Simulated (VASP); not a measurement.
# TlIn (R-3m) in VASP: notebook

Runs on TlIn. Level: PBEsol. Tasks: single point.

Everything below comes from runs of VASP 6.6.1. Logs are shortened: lines on timing, memory, paths and dates and some standing lists are left out, and cuts for length are marked.

**1. The cell of the first run**

The structure is trigonal, space group R-3m (No. 166). The conventional cell has a = 3.379 Å, b = 3.379 Å, c = 16.205 Å, α = 90.00°, β = 90.00°, γ = 120.00°. Tl (site symmetry -3m) has 6 In at 3.33 Å and 6 Tl at 3.38 Å within 4.4 Å. In (site symmetry -3m) has 6 Tl at 3.33 Å and 6 In at 3.38 Å within 4.4 Å.

**2. Single point, PBEsol (uniaxial strain along c: -2.0 %)**

INCAR

```
ALGO     = Fast           # electronic algorithm
EDIFF    = 1E-6           # SCF threshold, eV
ENCUT    = 520            # plane-wave cutoff, eV
GGA      = PS             # functional
ISIF     = 2              # what is computed and relaxed
ISMEAR   = 0              # smearing method
LASPH    = T              # aspherical terms in the spheres
LCHARG   = T              # write CHGCAR
LELF     = T              # ELF
LREAL    = F              # projectors in reciprocal space
LVHAR    = T            
LWAVE    = F              # write WAVECAR
NBANDS   = 48             # bands
NELM     = 80             # most SCF steps
PREC     = Accurate       # precision mode
SIGMA    = 0.1            # smearing width, eV
```

KPOINTS

```
k-points
0
Gamma
  12 12 2
```

POSCAR

```
TlIn
1.0
    3.3788409109      0.0000000000      0.0000000000
   -1.6894204554      2.9261620641      0.0000000000
    0.0000000000      0.0000000000     16.2049332304
Tl In
3 3
Direct
    0.6666666667      0.3333333333      0.8333333333
    0.3333333333      0.6666666667      0.1666666667
    0.0000000000      0.0000000000      0.5000000000
    0.0000000000      0.0000000000      0.0000000000
    0.6666666667      0.3333333333      0.3333333333
    0.3333333333      0.6666666667      0.6666666667
```

Potentials or basis: VASP PAW PBE potentials, release 64 (Tl_d, In_d).

Command:

```
$ cat potpaw_PBE.64/Tl_d/POTCAR potpaw_PBE.64/In_d/POTCAR > POTCAR
$ mpirun -np 1 vasp_std > vasp.out
```

OUTCAR:

```text
EDIFF = 1E-6
   ENCUT = 520
   GGA = PS
   ISIF = 2
   ISMEAR = 0
   LASPH = T
   LREAL = F
   NELM = 80
   PREC = Accurate

 ion  position               nearest neighbor table
   1  0.667  0.333  0.833-   6 3.33   6 3.33   6 3.33   4 3.33   4 3.33   4 3.33
   2  0.333  0.667  0.167-   5 3.33   5 3.33   5 3.33   4 3.33   4 3.33   4 3.33
   3  0.000  0.000  0.500-   5 3.33   6 3.33   6 3.33   5 3.33   5 3.33   6 3.33
   4  0.000  0.000  0.000-   1 3.33   2 3.33   2 3.33   1 3.33   1 3.33   2 3.33
   5  0.667  0.333  0.333-   2 3.33   2 3.33   2 3.33   3 3.33   3 3.33   3 3.33
   6  0.333  0.667  0.667-   1 3.33   1 3.33   1 3.33   3 3.33   3 3.33   3 3.33

  LATTYP: Found a hexagonal cell.
 ALAT       =     3.3788409109
 C/A-ratio  =     4.7960036171

  Lattice vectors:

 A1 = (   3.3788409109,   0.0000000000,   0.0000000000)
 A2 = (  -1.6894204554,   2.9261620641,   0.0000000000)
 A3 = (   0.0000000000,   0.0000000000,  16.2049332304)

Analysis of symmetry for initial positions (statically):
=====================================================================
 Subroutine PRICEL returns following result:

  LATTYP: Found a trigonal (rhomboedric) cell.
 ALAT       =     5.7431075485
 COS(alpha) =     0.8269340645

  Lattice vectors:

 A1 = (   1.6894204558,  -0.9753873549,  -5.4016444112)
 A2 = (  -1.6894204561,  -0.9753873543,  -5.4016444080)
 A3 = (   0.0000000004,   1.9507747092,  -5.4016444112)

   3 primitive cells build up your supercell.

 Routine SETGRP: Setting up the symmetry group for a
 hexagonal supercell.

 Subroutine GETGRP returns: Found 12 space group operations
 (whereof 12 operations were pure point group operations)
 out of a pool of 24 trial point group operations.

The static configuration has the point symmetry D_3d.

Analysis of symmetry for dynamics (positions and initial velocities):
=====================================================================
 Subroutine PRICEL returns following result:

  LATTYP: Found a trigonal (rhomboedric) cell.
 ALAT       =     5.7431075485
 COS(alpha) =     0.8269340645

  Lattice vectors:

 A1 = (   1.6894204558,  -0.9753873549,  -5.4016444112)
 A2 = (  -1.6894204561,  -0.9753873543,  -5.4016444080)
 A3 = (   0.0000000004,   1.9507747092,  -5.4016444112)

   3 primitive cells build up your supercell.

 Routine SETGRP: Setting up the symmetry group for a
 hexagonal supercell.

 Subroutine GETGRP returns: Found 12 space group operations
 (whereof 12 operations were pure point group operations)
 out of a pool of 24 trial point group operations.

The dynamic configuration has the point symmetry D_3d.

 Subroutine INISYM returns: Found 12 space group operations
 (whereof 12 operations are pure point group operations),
 and found     3 'primitive' translations

----------------------------------------------------------------------------------------

                                     Primitive cell

  volume of cell :      53.4063

  direct lattice vectors                    reciprocal lattice vectors
     1.689420456 -0.975387355 -5.401644411     0.295959480 -0.170872286 -0.061709603
    -1.689420456 -0.975387354 -5.401644408    -0.295959480 -0.170872286 -0.061709603
     0.000000000  1.950774709 -5.401644411     0.000000000  0.341744571 -0.061709603

  length of vectors
     5.743107549  5.743107545  5.743107548     0.347271403  0.347271403  0.347271403

  position of ions in fractional coordinates (direct lattice)
     0.500000000  0.500000000  0.500000000
     0.000000000  0.000000000  0.000000000

  ion indices of the primitive-cell ions
   primitive index   ion index
                 1           1
                 2           4

----------------------------------------------------------------------------------------

 KPOINTS: k-points

Automatic generation of k-mesh.
 Grid dimensions read from file:
 generate k-points for:   12   12    2

 Generating k-lattice:

  Cartesian coordinates                     Fractional coordinates (reciprocal lattice)
     0.024663290  0.014239357  0.000000000     0.083333333  0.000000000  0.000000000
     0.000000000  0.028478714  0.000000000     0.000000000  0.083333333  0.000000000
     0.000000000  0.000000000  0.030854802     0.000000000  0.000000000  0.500000000

  Length of vectors
     0.028478714  0.028478714  0.030854802

  Shift w.r.t. Gamma in fractional coordinates (k-lattice)
     0.000000000  0.000000000  0.000000000

 Subroutine IBZKPT returns following result:
 ===========================================

 Found     38 irreducible k-points:

 Following reciprocal coordinates:
            Coordinates               Weight
  0.000000  0.000000  0.000000      1.000000
  0.083333  0.000000  0.000000      6.000000
  0.166667  0.000000  0.000000      6.000000
  0.250000  0.000000  0.000000      6.000000
  0.333333  0.000000  0.000000      6.000000
  0.416667  0.000000  0.000000      6.000000
[... 16 lines left out ...]
  0.250000  0.000000  0.500000      6.000000
  0.333333  0.000000  0.500000      6.000000
 [... further k-points ...]
   k-points           NKPTS =     38   k-points in BZ     NKDIM =     38   number of bands    NBANDS=     48
   number of dos      NEDOS =    301   number of ions     NIONS =      6
   total plane-waves  NPLWV =  98784
   dimension x,y,z NGX =    28 NGY =   28 NGZ =  126
   dimension x,y,z NGXF=    56 NGYF=   56 NGZF=  252
   ions per type =               3   3
   NGX,Y,Z   is equivalent  to a cutoff of  13.78, 13.78, 12.93 a.u.
   NGXF,Y,Z  is equivalent  to a cutoff of  27.55, 27.55, 25.85 a.u.
 SYSTEM =  unknown system
   PREC   = accura    normal or accurate (medium, high low for compatibility)
   ISTART =      0    job   : 0-new  1-cont  2-samecut
   ICHARG =      2    charge: 1-file 2-atom 10-const
   ISPIN  =      1    spin polarized calculation?
   LNONCOLLINEAR =      F non collinear calculations
   LSORBIT =      F    spin-orbit coupling
   LASPH  =      T    aspherical Exc in radial PAW
   ENCUT  =  520.0 eV  38.22 Ry    6.18 a.u.   6.28  6.28 30.13*2*pi/ulx,y,z
   NELM   =     80;   NELMIN=  2; NELMDL= -5     # of ELM steps
   EDIFF  = 0.1E-05   stopping-criterion for ELM
   LREAL  =      F    real-space projection
   EDIFFG = 0.1E-04   stopping-criterion for IOM
   NSW    =      0    number of steps for IOM
   IBRION =     -1    ionic relax: 0-MD 1-quasi-New 2-CG
   NFREE  =      0    steps in history (QN), initial steepest desc. (CG)
   ISIF   =      2    stress and relaxation
   ISYM   =      2    0-nonsym 1-usesym 2-fastsym
   POTIM  = 0.5000    time-step for ionic-motion
   TEBEG  =    0.0;   TEEND  =   0.0 temperature during run
   PSTRESS=    0.0 pullay stress
   NELECT =      78.0000    total number of electrons
   NUPDOWN=      -1.0000    fix difference up-down
   EMIN   =  10.00;   EMAX   =-10.00  energy-range for DOS
   EFERMI =   0.00;   METHOD = LEGACY
   ISMEAR =     0;   SIGMA  =   0.10  broadening in eV -4-tet -1-fermi 0-gaus
   EFERMI_NEDOS =   21; number of points for ismear=-14 and -15
   IALGO  =     68    algorithm
   IMIX   =      4    mixing-type and parameters
     AMIX     =   0.40;   BMIX     =  1.00
     AMIX_MAG =   1.60;   BMIX_MAG =  1.00
  volume/ion in A,a.u.               =      26.70       180.20
  Fermi-wavevector in a.u.,A,eV,Ry     =   1.287860  2.433702 22.566389  1.658583
  Thomas-Fermi vector in A             =   2.419849
   LORBIT       =      0    0 simple, 1 ext, 2 COOP (PROOUT), +10 PAW based schemes
   GGA     = PS    functional components
   LHFCALC =     F    Hartree Fock is set to
   AEXX    =    0.0000 exact exchange contribution
   IVDW    =     0    specifies the selected vdW correction
   LEPSILON=     F    determine dielectric tensor
   LRPA    =     F    only Hartree local field effects (RPA)
 non-spin polarized calculation
 RMM-DIIS sequential band-by-band and
 Gauss-broadening in eV      SIGMA  =   0.10
  energy-cutoff  :      520.00
  volume of cell :      160.22
 maximum number of plane-waves:      4369
 NGX is ok and might be reduce to    28
   NGX = 13   NGY = 13   NGZ = 61

 number of electron      77.9999984 magnetization

 Free energy of the ion-electron system (eV)
  ---------------------------------------------------
  ext. energy  EPLUGINS =         0.00000000
  ---------------------------------------------------
  free energy    TOTEN  =       -16.75607766 eV

  energy without entropy =      -16.74065771  energy(sigma->0) =      -16.74836769

 E-fermi :   7.0541     XC(G=0): -10.5107

 val. band max:        7.0458264746   @ k =   0.3333   0.3333   0.0000
 cond. band min:       7.0541281380   @ k =   0.3333   0.3333   0.0000
 fundamental gap:      0.0083016633
 Fermi energy:         7.0540882748

 k-point     1 :       0.0000    0.0000    0.0000
  band No.  band energies     occupation
      1      -7.4380      2.00000
      2      -7.4276      2.00000
      3      -7.4275      2.00000
      4      -7.3595      2.00000
      5      -7.3595      2.00000
      6      -7.3570      2.00000
[... 40 lines left out ...]
     47      15.7420      0.00000
     48      16.8339      0.00000

 k-point     2 :       0.0833    0.0000    0.0000
  band No.  band energies     occupation
      1      -7.4267      2.00000
      2      -7.4177      2.00000
      3      -7.4175      2.00000
      4      -7.3628      2.00000
      5      -7.3608      2.00000
      6      -7.3603      2.00000
[... 40 lines left out ...]
     47      15.3348      0.00000
     48      15.4981      0.00000

 k-point     3 :       0.1667    0.0000    0.0000
  band No.  band energies     occupation
      1      -7.4137      2.00000
      2      -7.4110      2.00000
      3      -7.4097      2.00000
      4      -7.3553      2.00000
      5      -7.3531      2.00000
      6      -7.3495      2.00000
[... 1060 lines left out ...]
     47      12.6991      0.00000
     48      12.7312      0.00000

 k-point    24 :       0.3333    0.0000    0.5000
  band No.  band energies     occupation
      1      -7.4612      2.00000
      2      -7.4590      2.00000
      3      -7.4567      2.00000
      4      -7.3615      2.00000
      5      -7.3554      2.00000
      6      -7.3446      2.00000
[... 40 lines left out ...]
     47      12.1940      0.00000
     48      12.5882      0.00000

 [... further k-points ...]

------------------------ aborting loop because EDIFF is reached ----------------------------------------

  FORCE on cell =-STRESS in cart. coord.  units (eV):
  Direction    XX          YY          ZZ          XY          YZ          ZX
  --------------------------------------------------------------------------------------
  -------------------------------------------------------------------------------------
  Total        0.3464485      0.3464485      0.7294264      0.0000000     -0.0000000      0.0000000
  in kB        3.4644627      3.4644627      7.2942173      0.0000000     -0.0000000      0.0000000
  external PRESSURE =       4.7410476 kB  Pullay stress =       0.0000000 kB

 VOLUME and BASIS-vectors are now :
 -----------------------------------------------------------------------------
  energy-cutoff  :      520.00
  volume of cell :      160.22
      direct lattice vectors                 reciprocal lattice vectors
     3.378840911  0.000000000  0.000000000     0.295959480  0.170872286  0.000000000
    -1.689420455  2.926162064  0.000000000     0.000000000  0.341744571  0.000000000
     0.000000000  0.000000000 16.204933230     0.000000000  0.000000000  0.061709603

 POSITION                                       TOTAL-FORCE (eV/Angst)
 -----------------------------------------------------------------------------------
      1.68942      0.97539     13.50411        -0.000000      0.000000      0.000000
     -0.00000      1.95077      2.70082        -0.000000      0.000000     -0.000000
      0.00000      0.00000      8.10247        -0.000000      0.000000     -0.000000
      0.00000      0.00000      0.00000        -0.000000      0.000000     -0.000000
      1.68942      0.97539      5.40164        -0.000000     -0.000000      0.000000
     -0.00000      1.95077     10.80329         0.000000      0.000000     -0.000000
 -----------------------------------------------------------------------------------
    total drift:                               -0.000000      0.000000      0.000000

  FREE ENERGIE OF THE ION-ELECTRON SYSTEM (eV)
  ---------------------------------------------------
  free  energy   TOTEN  =       -16.7560776608 eV

  energy  without entropy=      -16.7406577126  energy(sigma->0) =      -16.74836769
```

Run time: 3.6 min. Hardware: 1 thread of AMD EPYC 9R45 (Zen 5), shared host; peak memory 0.41 GiB.

Results:

```
Free energy            : -16.7561 eV
Pressure               : 0.5 GPa
Band gap on the k mesh : zero (bands 39 and 40 overlap by 5.41 eV)
```

Caveat: the cell differs from its parent crystal (uniaxial strain along c: -2.0 %); the PAW data sets were made with another functional, which shifts forces and pressure a little; spin-orbit coupling is left out, which moves the levels of the heavy elements.

(Part 1 of 2 ends here.)

The gap in the log of VASP goes by the Fermi energy; the results here count the filled bands.